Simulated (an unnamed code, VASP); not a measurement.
# Cross-check of Li24O12F between VASP and the unnamed code

One calculation is typed for both programs; each brings its own data sets and cutoff. How far apart do they land? The structure shown is the end of the VASP relaxation below.

Main program and level: unnamed code; plane waves, with VASP 6.6.1 beside it; single point at PBEsol.

### 1. The starting structure

The cell holds 37 atoms: 12 O, 24 Li and 1 F. Cell: a = 6.500 Å, b = 6.500 Å, c = 7.953 Å, α = 90.0°, β = 90.0°, γ = 120.0°. It derives from Li2O. Nearest the centre at fractional (0.000, 0.000, 0.500): F37 at 0.00 Å, Li13 at 1.93 Å, Li25 at 1.93 Å, Li19 at 1.94 Å, Li33 at 1.94 Å, Li20 at 1.94 Å, Li24 at 1.94 Å, Li29 at 1.94 Å. The cell carries charge −1.

### 2. VASP: relaxation, PBEsol

This run makes the geometry at which the two programs are then compared.

Lines of VASP's logs that name or quote its potential files are left out.

INCAR

```
SYSTEM = Li24O12F
PREC = Normal
ENCUT = 400
EDIFF = 1E-05
NELM = 120
ISMEAR = 0
SIGMA = 0.05
LREAL = Auto
ALGO = Fast
GGA = PS
NELECT = 104
LORBIT = 11
LWAVE = True
LCHARG = .FALSE.
KPAR = 4
IBRION = 2
NSW = 50
ISIF = 2
EDIFFG = -0.03
POTIM = 0.4
MAXMIX = 40
ISYM = 0
```

POSCAR

```
Li24O12F
1.0
    6.5004625476      0.0000000000      0.0000000000
   -3.2502312738      5.6295657024      0.0000000000
    0.0000000000      0.0000000000      7.9533998856
O Li F
12 24 1
Direct
    0.0000000000      0.0000000000      0.0000000000
    0.0000000000      0.5000000000      0.0000000000
    0.5000000000      0.0000000000      0.0000000000
    0.5000000000      0.5000000000      0.0000000000
    0.3295004800      0.1657985200      0.3315147900
    0.3333333300      0.6666666700      0.3333333300
    0.1623728300      0.3319627500      0.6666973800
    0.1688427800      0.8402294100      0.6704640000
    0.8157878800      0.1566001000      0.3326741000
    0.8319541500      0.6678051700      0.3341530700
    0.6666666700      0.3333333300      0.6666666700
    0.6778173200      0.8367796200      0.6691677200
    0.9932365300      0.9912173900      0.7504360900
    0.0000000000      0.5000000000      0.7498044200
    0.5000000000      0.0000000000      0.7498044200
    0.5000000000      0.5000000000      0.7498044200
    0.3333333300      0.1666666700      0.0831377500
    0.3333333300      0.6666666700      0.0831377500
    0.1678682600      0.3276217700      0.4199204300
    0.1632467800      0.8266787400      0.4152870700
    0.8333333300      0.1666666700      0.0831377500
    0.8333333300      0.6666666700      0.0831377500
    0.6666666700      0.3333333300      0.4164710900
    0.6711037600      0.8398594900      0.4153488200
    0.9982624000      0.0040087100      0.2511515700
    0.0000000000      0.5000000000      0.2501955800
    0.5000000000      0.0000000000      0.2501955800
    0.5000000000      0.5000000000      0.2501955800
    0.3392233100      0.1702891400      0.5811139300
    0.3333333300      0.6666666700      0.5835289100
    0.1666666700      0.3333333300      0.9168622500
    0.1666666700      0.8333333300      0.9168622500
    0.8327813600      0.1668425200      0.5781525400
    0.8331339500      0.6631959900      0.5867820300
    0.6666666700      0.3333333300      0.9168622500
    0.6666666700      0.8333333300      0.9168622500
    0.0077954300      0.9994069200      0.4974027500
```

KPOINTS

```
Automatic mesh
0
Gamma
2 2 2
0 0 0
```

PAW data sets: O, Li and F (PBE family, release 64).

On the command line:

```console
> mpirun -np 4 vasp_std
```

Numbers of over 12 decimals in the logs are rounded to 6 here.

Output:

```text
[banner, memory and clock lines left out]
running    4 mpi-ranks, on    1 nodes
[...]
|                                                                             |
|               ----> ADVICE to this user running VASP <----                  |
|                                                                             |
|     You enforced a specific xc type in the INCAR file but a different       |
|     [... a line on the potential file left out ...]
|     I HOPE YOU KNOW WHAT YOU ARE DOING!                                     |
|                                                                             |

 LDA part: xc-table for (Slater+PW92), standard interpolation
 POSCAR, INCAR and KPOINTS ok, starting setup
[...]
entering main loop
       N       E                     dE             d eps       ncg     rms          rms(c)
DAV:   1     0.470584172841E+03    0.47058E+03   -0.43217E+04  1136   0.106E+03
DAV:   2    -0.153441536679E+03   -0.62403E+03   -0.60477E+03  1462   0.252E+02
[...]
RMM:   9    -0.176529123550E+03    0.24934E-01   -0.87929E-02  1136   0.989E-01    0.922E-01
[...]
RMM:  14    -0.176522931824E+03    0.19422E-03   -0.60636E-03  1136   0.236E-01    0.269E-02
RMM:  15    -0.176522952533E+03   -0.20708E-04   -0.29601E-04  1133   0.542E-02    0.259E-02
RMM:  16    -0.176522954221E+03   -0.16879E-05   -0.56952E-05   933   0.183E-02
   1 F= -.17652295E+03 E0= -.17652295E+03  d E =-.176523E+03
[... from here on, the cycles between the ionic steps are left out ...]
   2 F= -.17785095E+03 E0= -.17785095E+03  d E =-.132799E+01
   3 F= -.17799179E+03 E0= -.17799179E+03  d E =-.146884E+01
   4 F= -.17802465E+03 E0= -.17802465E+03  d E =-.328572E-01
   5 F= -.17803977E+03 E0= -.17803977E+03  d E =-.479821E-01
   6 F= -.17804752E+03 E0= -.17804752E+03  d E =-.774305E-02
   7 F= -.17805068E+03 E0= -.17805068E+03  d E =-.109048E-01
   8 F= -.17805268E+03 E0= -.17805268E+03  d E =-.200357E-02
   9 F= -.17805336E+03 E0= -.17805336E+03  d E =-.267832E-02
  10 F= -.17805394E+03 E0= -.17805394E+03  d E =-.579958E-03
 trial-energy change:   -0.000580  1 .order   -0.000582   -0.000832   -0.000331
 step:   3.3778(harm=  3.3778)  dis= 0.00481  next Energy=  -178.054047 (dE=-0.691E-03)
 reached required accuracy - stopping structural energy minimisation
 writing wavefunctions
```

Parts of OUTCAR (step 2):

```text
  Total        3.7079391      3.6147490      4.2512067     -0.0426513     -0.0045715      0.0038051
  in kB       20.4113251     19.8983362     23.4018843     -0.2347852     -0.0251650      0.0209464
  external PRESSURE =      21.2371819 kB  Pullay stress =       0.0000000 kB

 POSITION                                       TOTAL-FORCE (eV/Angst)
 -----------------------------------------------------------------------------------
      3.24964      5.62843      7.95280        -0.001286     -0.001337      0.005415
      4.87415      2.81189      0.00067         0.001250      0.004576     -0.001424
     -0.00152      5.62829      0.00090         0.004574     -0.002200     -0.004297
      1.62384      2.81423      7.95325         0.003737     -0.002643     -0.004084
      1.71338      0.98941      2.54574         0.004966     -0.002894     -0.004426
     -0.00129      3.75021      2.65472        -0.001465      0.000697      0.000979
      0.00147      1.98002      5.40606        -0.002962     -0.004699      0.003288
     -1.53279      4.63801      5.40778        -0.008963      0.003320      0.004355
      4.78364      0.98631      2.54829         0.005950      0.002808     -0.009898
      3.24915      3.64512      2.54716         0.004790      0.008331     -0.006063
      3.25177      1.87531      5.29850        -0.006442     -0.001419      0.001433
      1.53526      4.63773      5.40664         0.004642     -0.000064      0.006653
      0.00070      0.00011      5.90677        -0.004946     -0.008741      0.004444
     -1.60789      2.82272      5.98205        -0.006400     -0.002163      0.001591
[...]
-----------------------------------------------------------------------------------
    total drift:                               -0.003668      0.003436     -0.003423

  FREE ENERGIE OF THE ION-ELECTRON SYSTEM (eV)
  ---------------------------------------------------
  free  energy   TOTEN  =      -178.0539356038 eV

  energy  without entropy=     -178.0539356038  energy(sigma->0) =     -178.05393560

 reached required accuracy - stopping structural energy minimisation

[... 3 further parts left out ...]
[key lines of the parts left out:]
E-fermi :   1.6609
```

The cell is charged against a uniform background.

### 3. The unnamed code: single point, PBEsol

The unnamed code runs on its default PAW (the set named soft_2) files.

The same cell, functional, mesh and smearing now go to the unnamed code, which takes its cutoff from its data sets.

input.yaml

```yaml
crystal:
  lattice:
    - [6.50046255, 0.0, 0.0]
    - [-3.25023127, 5.6295657, 0.0]
    - [0.0, 0.0, 7.95339989]
  atoms:
    - { symbol: O, position: [0.99980867, 0.99979915, 0.99992424] }
    - { symbol: O, position: [0.99955882, 0.49948677, 8.364e-05] }
    - { symbol: O, position: [0.49965318, 0.99977376, 0.00011299] }
    - { symbol: O, position: [0.49975446, 0.49990218, 0.99998167] }
    - { symbol: O, position: [0.35145433, 0.17575309, 0.32008192] }
    - { symbol: O, position: [0.33288352, 0.66616317, 0.33378461] }
    - { symbol: O, position: [0.17608619, 0.35171865, 0.67971705] }
    - { symbol: O, position: [0.1761366, 0.82386701, 0.67993321] }
    - { symbol: O, position: [0.82349375, 0.17520158, 0.32040205] }
    - { symbol: O, position: [0.8235816, 0.64749497, 0.32026084] }
    - { symbol: O, position: [0.66679616, 0.33311845, 0.66619302] }
    - { symbol: O, position: [0.64808562, 0.8238174, 0.6797892] }
    - { symbol: Li, position: [0.00011795, 1.921e-05, 0.74267262] }
    - { symbol: Li, position: [0.00335385, 0.5014092, 0.75213785] }
    - { symbol: Li, position: [0.49875687, 0.99680223, 0.7524555] }
    - { symbol: Li, position: [0.49835602, 0.50139785, 0.75201242] }
    - { symbol: Li, position: [0.33496959, 0.16780924, 0.08202358] }
    - { symbol: Li, position: [0.33247486, 0.66594691, 0.0841165] }
    - { symbol: Li, position: [0.16308426, 0.32450536, 0.41904111] }
    - { symbol: Li, position: [0.16113863, 0.83697131, 0.41820541] }
    - { symbol: Li, position: [0.83140606, 0.166759, 0.08225655] }
    - { symbol: Li, position: [0.83261869, 0.6646887, 0.08242402] }
    - { symbol: Li, position: [0.66589893, 0.33272261, 0.41093168] }
    - { symbol: Li, position: [0.67561758, 0.83736612, 0.41852407] }
    - { symbol: Li, position: [0.00018447, 0.00045745, 0.2569146] }
    - { symbol: Li, position: [0.99649381, 0.49753454, 0.24808493] }
    - { symbol: Li, position: [0.50083599, 0.00225749, 0.24798521] }
    - { symbol: Li, position: [0.50118239, 0.49846943, 0.24763437] }
    - { symbol: Li, position: [0.32450002, 0.16098261, 0.58175208] }
    - { symbol: Li, position: [0.33345708, 0.66685533, 0.58884501] }
    - { symbol: Li, position: [0.16675089, 0.33442462, 0.91779124] }
    - { symbol: Li, position: [0.16749744, 0.83247019, 0.91791485] }
    - { symbol: Li, position: [0.83782375, 0.16223955, 0.58116558] }
    - { symbol: Li, position: [0.83742692, 0.67496011, 0.5815134] }
    - { symbol: Li, position: [0.66665275, 0.33354486, 0.91563728] }
    - { symbol: Li, position: [0.66508434, 0.83215235, 0.91785112] }
    - { symbol: F, position: [0.99995119, 0.99945377, 0.50011085] }
total_charge: -1
hamiltonian:
  xc: pbesol
  pseudopotentials: { kind: paw }
kpoints:
  mp_grid: { grid: [2, 2, 2] }
scf:
  occupations: { method: gaussian, width: 0.05 }
  n_extra_bands: 13
output:
  forces: true
  eigenvalues: true
  write_density: true
  write_potential: true
  elf: true
  volumetric_format: npy
```

On the command line:

```console
> dft run input.yaml --threads 4 --pin off --max-ram 18432MiB --backend cpu --events-out ev --progress --plain --runs-dir out
```

Output:

```text
scf.n_extra_bands = 13 over 76 filled bands (N_el = 152.0): the run solves 89 bands
Engine: dft, aarch64-unknown-linux-gnu
Pseudopotentials: kind: paw
Pseudopotential: O, paw, valence charge 6, recommended cutoff 420 eV (normal), O.paw
Pseudopotential: Li, paw, valence charge 3, recommended cutoff 420 eV (normal), Li.paw
Pseudopotential: F, paw, valence charge 7, recommended cutoff 420 eV (normal), F.paw
Functional definition: PBEsol
  exchange = pbesol_x
  correlation = pbesol_c
Crystal: 37 atoms, lattice volume = 291.053 Å³
Basis set: ecut = 420 eV, 5619 PW (Γ), exchange–correlation on 90×90×108 points (8 copies of the dense FFT grid, shifted against one another)
Bands: 89, of which v1, the nominal top of the filled ones, is band 76 counted from 1 (75 counted from 0)
Symmetry: 1 space group operations
Space group: P1 (ITA 1), of the structure as read, at distance tolerance 6.6e-5 Å
k-points: 8
Non-local potential: O, projectors of the file, l = 0: 2, l = 1: 2, l = 2: 1
Non-local potential: Li, projectors of the file, l = 0: 3, l = 1: 2, l = 2: 1
Non-local potential: F, projectors of the file, l = 0: 2, l = 1: 2, l = 2: 1
PAW form: soft (Blöchl's): semilocal exchange-correlation on the pseudo side does not see the compensation charge
PAW frozen core: O, regenerated for the run's functional, and the local potential with it (the file was generated under x = pbe(κ = 0.804, μ = 0.219515), c = pbe(β = 0.066725))
PAW frozen core: F, regenerated for the run's functional, and the local potential with it (the file was generated under x = pbe(κ = 0.804, μ = 0.219515), c = pbe(β = 0.066725))
PAW one-centre angular grid: O, 110 points (default); XC on 64 Gauss nodes
PAW one-centre angular grid: Li, 110 points (default); XC on 64 Gauss nodes
PAW one-centre angular grid: F, 110 points (default); XC on 64 Gauss nodes
Initial density: superposition of atomic densities (neutral atoms scaled as one to the charged cell's electrons: chi_scale 0, normalization atom), corrected by the library's trained network
Initial wavefunctions: pseudopotential atomic-orbital guess
Functional: x = pbesol(κ = 0.804, μ = 0.123457), c = pbesol(β = 0.046)
SCF iter   1: F=—  HF=-12433.872912 eV  |F-HF|=—  |Δ(HF+E_count)|=         —  Δρ=2.69e-2  dr2=1.61e0  ethr=1.77e-3  ⟨swp⟩=9.2  Hψ=3365  notcnv=0  defer=2
preconditioner: auto → Resta (q_TF=auto, 2.448 Å⁻¹)  ε∞=4.3  [insulator: Δε(μ)=4.196 eV  Ē_g=12.270 eV  σ=0.050 eV  W_gap=1.00  n_scr=72 (ndim 8)  ℏωp=22.2 eV  f_vac=0.000  D(μ)=0.00/eV (n_scr^D=0)  ε∞_Penn≈4.3]
SCF iter   2: F=—  HF=-12433.446092 eV  |F-HF|=—  |Δ(HF+E_count)|=   4.27e-1  Δρ=5.93e-3  dr2=4.65e-2  ethr=1.06e-3  ⟨swp⟩=2.1  Hψ=1206  notcnv=0  defer=48
SCF iter   3: F=—  HF=-12433.437630 eV  |F-HF|=—  |Δ(HF+E_count)|=   8.46e-3  Δρ=2.84e-3  dr2=1.53e-2  ethr=3.06e-5  ⟨swp⟩=2.0  Hψ=1099  notcnv=0  defer=48
SCF iter   4: F=—  HF=-12433.437444 eV  |F-HF|=—  |Δ(HF+E_count)|=   1.85e-4  Δρ=1.27e-3  dr2=3.30e-3  ethr=1.01e-5  ⟨swp⟩=2.6  Hψ=1164  notcnv=0  defer=48
SCF iter   5: F=—  HF=-12433.436946 eV  |F-HF|=—  |Δ(HF+E_count)|=   4.99e-4  Δρ=2.50e-4  dr2=2.30e-4  ethr=2.17e-6  ⟨swp⟩=2.0  Hψ=1080  notcnv=0  defer=48
SCF iter   6: F=—  HF=-12433.436996 eV  |F-HF|=—  |Δ(HF+E_count)|=   5.02e-5  Δρ=1.10e-4  dr2=3.16e-5  ethr=1.51e-7  ⟨swp⟩=2.0  Hψ=1023  notcnv=0  defer=48
SCF iter   7: F=—  HF=-12433.436831 eV  |F-HF|=—  |Δ(HF+E_count)|=   1.65e-4  Δρ=4.89e-5  dr2=5.14e-6  ethr=2.08e-8  ⟨swp⟩=2.0  Hψ=1279  notcnv=0  defer=48
SCF iter   8: F=—  HF=-12433.436832 eV  |F-HF|=—  |Δ(HF+E_count)|=   1.45e-6  Δρ=1.00e-5  dr2=2.75e-7  ethr=3.38e-9  ⟨swp⟩=2.0  Hψ=1080  notcnv=0  defer=48
SCF iter   9: F=-12433.436832 eV  HF=-12433.436832 eV  |F-HF|=2.79e-8  |Δ(HF+E_count)|=   1.25e-7  Δρ=3.84e-6  dr2=3.73e-8  ethr=6.58e-11  ⟨swp⟩=14.5  Hψ=4396  notcnv=0
SCF 1 converged in 9 iterations: F = -12433.436832 eV  dr2 = 3.73e-8
  greatest PAW one-centre occupation: 1.000 electrons in one spin orbital (limit 2), on the Li atom at site 22 (counted from 0), in its partial waves of l = 0
SCF converged after 9 iterations
Free energy (F): -12433.436832 eV
Harris-Foulkes:  -12433.436832 eV  (|F-HF|=2.79e-8)
Internal energy: -12433.436832 eV  (E = F + TS)
E sigma→0 (E₀):  -12433.436832 eV
Fermi energy:    5.705764 eV
--- Per-component energies (eV) ---
  E_band       = -2053.293840
  E_kinetic    = 2894.412806
  E_local      = -7388.264838  (includes V_loc(G=0)·N_el)
  E_nonlocal   = -134.826110
  E_hartree    = 2477.682306
  E_xc         = -1244.282093
  E_vxc        = -1602.784045  (∫ρ·V_xc dr)
  E_paw        = -2495.312592  (= ΣΔE_a)
  E_vpaw       = -777.228747  (= ΣTr[D̂ρ^β])
  E_aug_tail   = 0.032075  (compensation charges beyond the density's cutoff)
  E_ewald      = -6543.344283
  E_core_change = 0.465898  (= ΣΔE_core)
  E_smearing   = -0.000000  (= −TS)
  E_closure    = 0.000000  (closes the sum)
  E_deformation_potential = -17.910535  (in the stress; not in F)
  Σ components = -12433.436832   (vs F -12433.436832, Δ=0.00e0)
--- Forces (eV/Å), atoms counted from 1 ---
  atom   1  O     -0.00090858    -0.00042363     0.00584747
  atom   2  O      0.00195060     0.00452730    -0.00207076
  atom   3  O      0.00387360    -0.00235541    -0.00415540
  atom   4  O      0.00294638    -0.00295832    -0.00257346
  atom   5  O      0.03858773     0.01472609    -0.02887949
  atom   6  O     -0.00064498     0.00226857    -0.01329387
  atom   7  O     -0.00516688     0.03339076     0.02723271
  atom   8  O      0.02691346    -0.01620551     0.02644024
  atom   9  O     -0.03012137     0.02146752    -0.03358852
  atom  10  O      0.00576170    -0.02795481    -0.02914929
  atom  11  O     -0.00635749    -0.00209944     0.01492923
  atom  12  O     -0.03111097    -0.01679945     0.02960379
  atom  13  Li    -0.00551910    -0.00840061     0.00776809
  atom  14  Li     0.00931283     0.00849840     0.00219275
  atom  15  Li     0.00119576    -0.02221341    -0.00003041
  atom  16  Li    -0.02093581     0.00411437     0.00637628
  atom  17  Li     0.01588430    -0.00571901     0.01295721
  atom  18  Li     0.00890126     0.00989182     0.00060250
  atom  19  Li    -0.00733269    -0.01058542    -0.00573287
  atom  20  Li     0.00609414     0.00473086    -0.00013233
  atom  21  Li    -0.00061142     0.01173945     0.00920077
  atom  22  Li    -0.00753645    -0.00756187     0.00537162
  atom  23  Li     0.00608321     0.00504902    -0.01256868
  atom  24  Li    -0.00027465     0.00498957    -0.00363443
[...]
atom  30  Li     0.00020413    -0.00310839     0.01511734
  atom  31  Li     0.00944969     0.01286717    -0.00972008
  atom  32  Li     0.00346987    -0.00568292    -0.01229798
  atom  33  Li    -0.00031256    -0.00651453     0.00454048
  atom  34  Li     0.00185289     0.00361910     0.00797792
  atom  35  Li     0.00140908    -0.00577644     0.00082542
  atom  36  Li    -0.01312693    -0.00791498    -0.00794317
  atom  37  F     -0.00155150     0.00503793    -0.00623377
  max |Σ_I F_I| component: 3.04e-6 eV/Å
--- Band table (eV; the first three rows and the last of 8) ---
  k-point 0: bands = [... 72 lower, 3.0397, 3.2981, 3.4304, 3.4340, 7.9776, 7.9786, 8.1509, 9.5788, ... 9 higher]
  k-point 1: bands = [... 72 lower, 3.0853, 3.0869, 3.3402, 3.3435, 8.9378, 8.9635, 8.9659, 8.9688, ... 9 higher]
  k-point 2: bands = [... 72 lower, 2.9993, 3.0526, 3.3315, 3.3638, 9.4010, 9.4694, 9.6229, 9.6645, ... 9 higher]
  k-point 7: bands = [... 72 lower, 2.9490, 3.0428, 3.2831, 3.3442, 9.1019, 9.4508, 10.0549, 10.0593, ... 9 higher]
```

Run time: 6.1 s. Hardware: 4 threads of Arm Neoverse V1, shared host; peak memory 0.97 GiB.

Reading the cycles: dr2 is the Hartree energy of the density residual (eV), the measure of convergence; HF is the Harris–Foulkes estimate of the energy, which meets the free energy F at convergence.

### 4. Side by side

Known differences besides the potentials themselves: the data sets hold 152 valence electrons in the unnamed code (default PAW (the set named soft_2) files) and 104 in VASP; the cutoff is 420 eV in the unnamed code and 400 eV in VASP (PREC = Normal, projectors in real space); the unnamed code makes its cores anew for this functional, VASP keeps those of its PBE data sets; VASP leaves aspherical gradient terms in its spheres out (LASPH is not set), the unnamed code keeps them. Total energies have different zeros and are not compared.

The two programs side by side:

| quantity | unnamed code | VASP | difference |
| --- | --- | --- | --- |
| gap on the k mesh (eV) | 4.544 | 4.556 | -0.013 |

At this near-relaxed geometry the largest component of a force difference is 38 meV/Å. A gap on the mesh is an upper bound, since the band edges may lie between its points. VASP's last cycles still show a density residual of 2e-03, so its state may not be settled.

### 5. What the set-up changes

Further runs change the set-up of one program: the unnamed code's method, potentials or start, or VASP's data sets, cutoff or form of LDA. The table gives the unnamed code less VASP for each quantity, since a change that brings one quantity closer may part another.

| run | r.m.s. force difference (meV/Å) | gap on the k mesh (eV) |
| --- | --- | --- |
| as above | 12 | -0.013 |
| cores kept as stored | 12 | -0.012 |
| unnamed code's larger PAW set (cutoff 1300 eV) | 13 | -0.013 |
| norm-conserving potentials (cutoff 1143 eV) | 11 | 0.0088 |

Wall times of the further runs, in the table's order: the unnamed code 4.5 s, the unnamed code 33 s and the unnamed code 20 s, on 4 threads of Arm Neoverse V1, shared host.

### 6. Results

```json
{
 "r.m.s. force difference (single point, PBEsol)": "12 meV/Å"
}
```

In words: The r.m.s. force difference is 12 meV/Å (single point, PBEsol), at about the 12 meV/Å picked in this series as the mark of a large difference. Single point, PBEsol, norm-conserving potentials (cutoff 1143 eV): the difference in gap on the k mesh goes from -0.013 to 0.0088 eV. How closely two codes agree says nothing of how well the functional describes the real material.

[Lines on the potential files, build, host, timing and source positions are cut from VASP's logs without a mark.]

[Logs are printed without paths, hosts, clocks, repeated set-up lines and the standing remarks that a program may print on its own settings, such as how far it seeks lower states.]

[Hosts, paths, dates, database ids (printed as entryN), source tags and the programs' standing remarks are cut or masked in the printed files.]
